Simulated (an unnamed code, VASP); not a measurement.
# YPO4 (I4_1/amd): VASP beside the unnamed code, part 2 of 2

Wanted: the spread between two codes on one cell, functional and k mesh. The cell is taken from a series of runs on this material, whose earlier steps may have relaxed, scaled, displaced or heated it; both programs get it as it stands.

VASP 6.6.1 and the unnamed code.

So far. Step 2 (unnamed code: single point, HSE06): The run ends at a pressure of -0.89 GPa, with forces up to 0.70 eV/Å.

**3. VASP: single point, HSE06**

Level of this step: HSE06; plane waves and PAW (Y_sv, P, O) (VASP).

The same cell, functional, mesh and smearing now go to VASP, with its own data sets.

Lines of VASP's logs that name or quote its potential files are left out.

The run reads the wave functions of an earlier VASP run, which isn't shown here.

The input, INCAR:

```
SYSTEM = YPO4
PREC = Accurate
ENCUT = 520
EDIFF = 1E-06
NELM = 100
ISMEAR = -1
SIGMA = 0.01
LREAL = .FALSE.
ALGO = Normal
LHFCALC = .TRUE.
AEXX = 0.25
GGA = PE
HFSCREEN = 0.208
LASPH = .TRUE.
NBANDS = 52
PRECFOCK = Fast
LORBIT = 11
LWAVE = .FALSE.
LCHARG = .FALSE.
KPAR = 8
NCORE = 2
ISIF = 2
```

The input, POSCAR:

```
YPO4
1.0
   -3.4458878135      3.4458878135      3.0007057034
    3.4458878135     -3.4458878135      3.0007057034
    3.4458878135      3.4458878135     -3.0007057034
Y P O
2 2 8
Direct
    0.0000000000      0.0000000000      0.0000000000
    0.7500000000      0.2500000000      0.5000000000
    0.2500000000      0.7500000000      0.5000000000
    0.5000000000      0.5000000000      0.0000000000
    0.1633294308      0.3387644786      0.8245649521
    0.0887644786      0.7641995265      0.6754350479
    0.0887644786      0.4133294308      0.3245649521
    0.5141995265      0.3387644786      0.1754350479
    0.6612355214      0.4858004735      0.8245649521
    0.5866705692      0.9112355214      0.6754350479
    0.2358004735      0.9112355214      0.3245649521
    0.6612355214      0.8366705692      0.1754350479
```

The input, KPOINTS:

```
Automatic mesh
0
Gamma
4 4 4
0 0 0
```

Potentials, in the order of the species: Y_sv, P and O (PBE family, release 64).

Run with:

```bash
$ mpirun -np 16 vasp_std
```

Numbers of over 12 decimals in the logs are rounded to 6 here.

Output:

```text
[banner, memory and clock lines left out]
running   16 mpi-ranks, on    1 nodes
 distrk:  each k-point on    2 cores,    8 groups
 distr:  one band on    2 cores,    1 groups

 POSCAR found type information on POSCAR Y P O
 POSCAR found :  3 types and      12 ions
 LDA part: xc-table for (Slater+PW92), standard interpolation
 found WAVECAR, reading the header
 POSCAR, INCAR and KPOINTS ok, starting setup
 FFT: planning ... GRIDC
 FFT: planning ... GRID_SOFT
 FFT: planning ... GRID
 reading WAVECAR
 the WAVECAR file was read successfully
 initial charge from wavefunction
 entering main loop
       N       E                     dE             d eps       ncg     rms          rms(c)
DAV:   1    -0.122414735589E+03   -0.12241E+03   -0.19593E+00  1592   0.925E+00    0.329E+00
DAV:   2    -0.122432021191E+03   -0.17286E-01   -0.16983E-01  1668   0.206E+00    0.283E+00
DAV:   3    -0.122420765696E+03    0.11255E-01   -0.22129E-02  1576   0.847E-01    0.179E+00
DAV:   4    -0.122418961328E+03    0.18044E-02   -0.73948E-03  1624   0.396E-01    0.107E+00
DAV:   5    -0.122418194427E+03    0.76690E-03   -0.90814E-04  1988   0.147E-01    0.639E-01
DAV:   6    -0.122417945528E+03    0.24890E-03   -0.27282E-04  1748   0.928E-02    0.377E-01
DAV:   7    -0.122417877212E+03    0.68316E-04   -0.68282E-05  2008   0.443E-02    0.225E-01
DAV:   8    -0.122417857305E+03    0.19906E-04   -0.16179E-05  1792   0.241E-02    0.134E-01
DAV:   9    -0.122417852379E+03    0.49268E-05   -0.53688E-06  1568   0.134E-02    0.776E-02
DAV:  10    -0.122417851550E+03    0.82816E-06   -0.12910E-06  1020   0.715E-03
   1 F= -.12241785E+03 E0= -.12241785E+03  d E =-.541156E-16
```

From OUTCAR (step 3):

```text
ion  position               nearest neighbor table
   1  0.000  0.000  0.000-   6 2.30  11 2.30  10 2.30   7 2.30   8 2.37   9 2.37  12 2.37   5 2.37
                             4 3.00   4 3.00   2 3.76   2 3.76   2 3.76   2 3.76
   2  0.750  0.250  0.500-   8 2.30   9 2.30   5 2.30  12 2.30   6 2.37  11 2.37   7 2.37  10 2.37
                             3 3.00   3 3.00   1 3.76   1 3.76   1 3.76   1 3.76
   3  0.250  0.750  0.500-   7 1.55  10 1.55   6 1.55  11 1.55   2 3.00   2 3.00
   4  0.500  0.500  0.000-   5 1.55  12 1.55   9 1.55   8 1.55   1 3.00   1 3.00
   5  0.163  0.339  0.825-   4 1.55   2 2.30   1 2.37
   6  0.089  0.764  0.675-   3 1.55   1 2.30   2 2.37
   7  0.089  0.413  0.325-   3 1.55   1 2.30   2 2.37
   8  0.514  0.339  0.175-   4 1.55   2 2.30   1 2.37
   9  0.661  0.486  0.825-   4 1.55   2 2.30   1 2.37
  10  0.587  0.911  0.675-   3 1.55   1 2.30   2 2.37
  11  0.236  0.911  0.325-   3 1.55   1 2.30   2 2.37
  12  0.661  0.837  0.175-   4 1.55   2 2.30   1 2.37

  LATTYP: Found a body centered tetragonal cell.
 ALAT       =     6.8917756270
 C/A-ratio  =     0.8708077180

 Subroutine GETGRP returns: Found 16 space group operations
 (whereof  8 operations were pure point group operations)

The static configuration has the point symmetry D_2d.
 The point group associated with its full space group is D_4h.

 Found     13 irreducible k-points:

   k-points           NKPTS =     13   k-points in BZ     NKDIM =     64   number of bands    NBANDS=     52

   dimension x,y,z NGX =    48 NGY =   48 NGZ =   48
   dimension x,y,z NGXF=    96 NGYF=   96 NGZF=   96

   ENCUT  =  520.0 eV  38.22 Ry    6.18 a.u.  10.64 10.64 10.64*2*pi/ulx,y,z

   NELECT =      80.0000    total number of electrons

 k-points in reciprocal lattice and weights: Automatic mesh
   0.00000000  0.00000000  0.00000000       0.016
   0.25000000  0.00000000 -0.00000000       0.125
   0.50000000  0.00000000 -0.00000000       0.062
   0.25000000  0.25000000 -0.00000000       0.125
   0.50000000  0.25000000 -0.00000000       0.250
  -0.25000000  0.25000000  0.00000000       0.062
   0.50000000  0.50000000 -0.00000000       0.031
   0.25000000  0.25000000  0.25000000       0.031
  -0.25000000  0.25000000  0.25000000       0.062
   0.50000000  0.50000000  0.25000000       0.062
  -0.25000000  0.50000000  0.25000000       0.125
  -0.25000000 -0.25000000  0.25000000       0.031
   0.50000000  0.50000000  0.50000000       0.016

  exchange ACFDT corr.  =         0.00000000  see jH, gK, PRB 81, 115126

 average (electrostatic) potential at core
       1 -31.3503       2 -31.3503       3 -83.1209       4 -83.1209       5 -65.1499
       6 -65.1499       7 -65.1499       8 -65.1499       9 -65.1499      10 -65.1499
      11 -65.1499      12 -65.1499

 E-fermi :   1.4080

 k-point     1 :       0.0000    0.0000    0.0000
  band No.  band energies     occupation
    ...
     36       0.3248      2.00000
     37       0.5362      2.00000
     38       0.5654      2.00000
     39       0.5654      2.00000
     40       1.0791      2.00000
     41       9.1001      0.00000
     42       9.3269      0.00000
     43      10.1812      0.00000
     44      10.3942      0.00000
     45      10.4327      0.00000
    ...

 k-point     2 :       0.2500    0.0000   -0.0000
  band No.  band energies     occupation
    ...
     36      -0.1111      2.00000
     37       0.4087      2.00000
     38       0.6854      2.00000
     39       0.8283      2.00000
     40       0.9894      2.00000
     41       9.3305      0.00000
     42       9.6831      0.00000
     43       9.8662      0.00000
     44      10.2808      0.00000
     45      10.5540      0.00000
    ...

 k-point     3 :       0.5000    0.0000   -0.0000
  band No.  band energies     occupation
    ...
     36      -0.0474      2.00000
     37       0.2220      2.00000
     38       0.2616      2.00000
     39       0.8733      2.00000
     40       0.9472      2.00000
     41       9.4230      0.00000
     42       9.6124      0.00000
     43      10.0902      0.00000
     44      10.2210      0.00000
     45      10.8189      0.00000
    ...

  Total       -1.4498889     -1.4498889     -1.6292325      0.0000000     -0.0000000      0.0000000
  in kB      -16.2989506    -16.2989506    -18.3150444      0.0000000     -0.0000000      0.0000000
  external PRESSURE =     -16.9709819 kB  Pullay stress =       0.0000000 kB

  energy-cutoff  :      520.00
  volume of cell :      142.52
      direct lattice vectors                 reciprocal lattice vectors
    -3.445887814  3.445887814  3.000705703     0.000000000  0.145100487  0.166627470
     3.445887814 -3.445887814  3.000705703     0.145100487  0.000000000  0.166627470
     3.445887814  3.445887814 -3.000705703     0.145100487  0.145100487  0.000000000

 POSITION                                       TOTAL-FORCE (eV/Angst)
 -----------------------------------------------------------------------------------
      0.00000      0.00000      0.00000        -0.000000      0.000000     -0.000000
      0.00000      3.44589      1.50035        -0.000000      0.000000     -0.000000
      3.44589      0.00000      1.50035        -0.000000      0.000000     -0.000000
      0.00000      0.00000      3.00071        -0.000000      0.000000     -0.000000
      3.44589      2.23683     -0.96764        -0.000000      0.618946      0.508257
      4.65495      0.00000      0.53271        -0.618946      0.000000      0.508257
      2.23683     -0.00000      0.53271         0.618946      0.000000      0.508257
      0.00000      1.20906      2.03307        -0.000000     -0.618946      0.508257
      2.23683      3.44589      0.96764         0.618946      0.000000     -0.508257
      3.44589      1.20906      2.46799        -0.000000     -0.618946     -0.508257
      3.44589     -1.20906      2.46799         0.000000      0.618946     -0.508257
      1.20906      0.00000      3.96835        -0.618946      0.000000     -0.508257
 -----------------------------------------------------------------------------------
    total drift:                               -0.000001      0.000000     -0.000000

  FREE ENERGIE OF THE ION-ELECTRON SYSTEM (eV)
  ---------------------------------------------------
  free  energy   TOTEN  =      -122.4178515504 eV

  energy  without entropy=     -122.4178515504  energy(sigma->0) =     -122.41785155

 total charge
# of ion       s       p       d       f       tot
--------------------------------------------------
    1        2.143   6.442   0.834   0.147   9.567
    2        2.143   6.442   0.834   0.147   9.567
    3        0.904   1.497   0.000   0.000   2.401
    4        0.904   1.497   0.000   0.000   2.401
    5        1.567   3.647   0.000   0.000   5.215
    6        1.567   3.647   0.000   0.000   5.215
    7        1.567   3.647   0.000   0.000   5.215
    8        1.567   3.647   0.000   0.000   5.215
    9        1.567   3.647   0.000   0.000   5.215
   10        1.567   3.647   0.000   0.000   5.215
   11        1.567   3.647   0.000   0.000   5.215
   12        1.567   3.647   0.000   0.000   5.215
--------------------------------------------------
tot         18.634  45.056   1.668   0.294  65.652

[... 3 further parts left out ...]
```

The run ends at a pressure of -1.70 GPa, with forces up to 0.80 eV/Å.

**4. Side by side**

Known differences besides the potentials themselves: exact exchange at q = 0 is treated differently, which shows on coarse meshes; VASP keeps PBE cores, the unnamed code makes them for the functional; the cutoff is 420 eV in the unnamed code and 520 eV in VASP; VASP takes a coarser grid for exact exchange (PRECFOCK = Fast). Total energies have different zeros and are not compared.

The two programs side by side:

```csv
quantity,unnamed code,VASP,difference
pressure (GPa),-0.89,-1.70,+0.80
gap on the k mesh (eV),7.992,7.984,+0.008
```

Forces on 8 of the 12 atoms, those with the largest forces and the largest differences (eV/Å; atoms numbered as in POSCAR):

```csv
atom,"unnamed code x, y, z","VASP x, y, z"
O5,"0.000, 0.547, 0.439","0.000, 0.619, 0.508"
O6,"-0.547, 0.000, 0.439","-0.619, 0.000, 0.508"
O7,"0.547, 0.000, 0.439","0.619, 0.000, 0.508"
O8,"0.000, -0.547, 0.439","0.000, -0.619, 0.508"
O9,"0.547, 0.000, -0.439","0.619, 0.000, -0.508"
O10,"0.000, -0.547, -0.439","0.000, -0.619, -0.508"
O11,"0.000, 0.547, -0.439","0.000, 0.619, -0.508"
O12,"-0.547, 0.000, -0.439","-0.619, 0.000, -0.508"
```

The forces differ by 47 meV/Å r.m.s., which is 12.5 % of the r.m.s. force of 0.378 eV/Å (both taken over all components). A gap on the mesh is an upper bound, since the band edges may lie between its points.

**5. What came out**

```yaml
r_m_s_force_difference_single_point_hse06: 13 % of the r.m.s. force
difference_in_pressure_single_point_hse06: 0.80 GPa
```

In words: The r.m.s. force difference is 13 % of the r.m.s. force (single point, HSE06), beyond the 3 % picked in this series as the mark of a large difference. What causes the difference of the single point, HSE06 pair stays open here. Such differences can come from data sets, numerical settings and the points named under the comparisons, not from the functional's error against experiment.

[Lines on the potential files, build, host, timing and source positions are cut from VASP's logs without a mark.]

[Logs are printed without paths, hosts, clocks, repeated set-up lines and the standing remarks that a program may print on its own settings, such as how far it seeks lower states.]

[Hosts, paths, dates, database ids (printed as entryN), source tags and the programs' standing remarks are cut or masked in the printed files.]

[VASP runs that did not converge can be left out without a line of their own.]
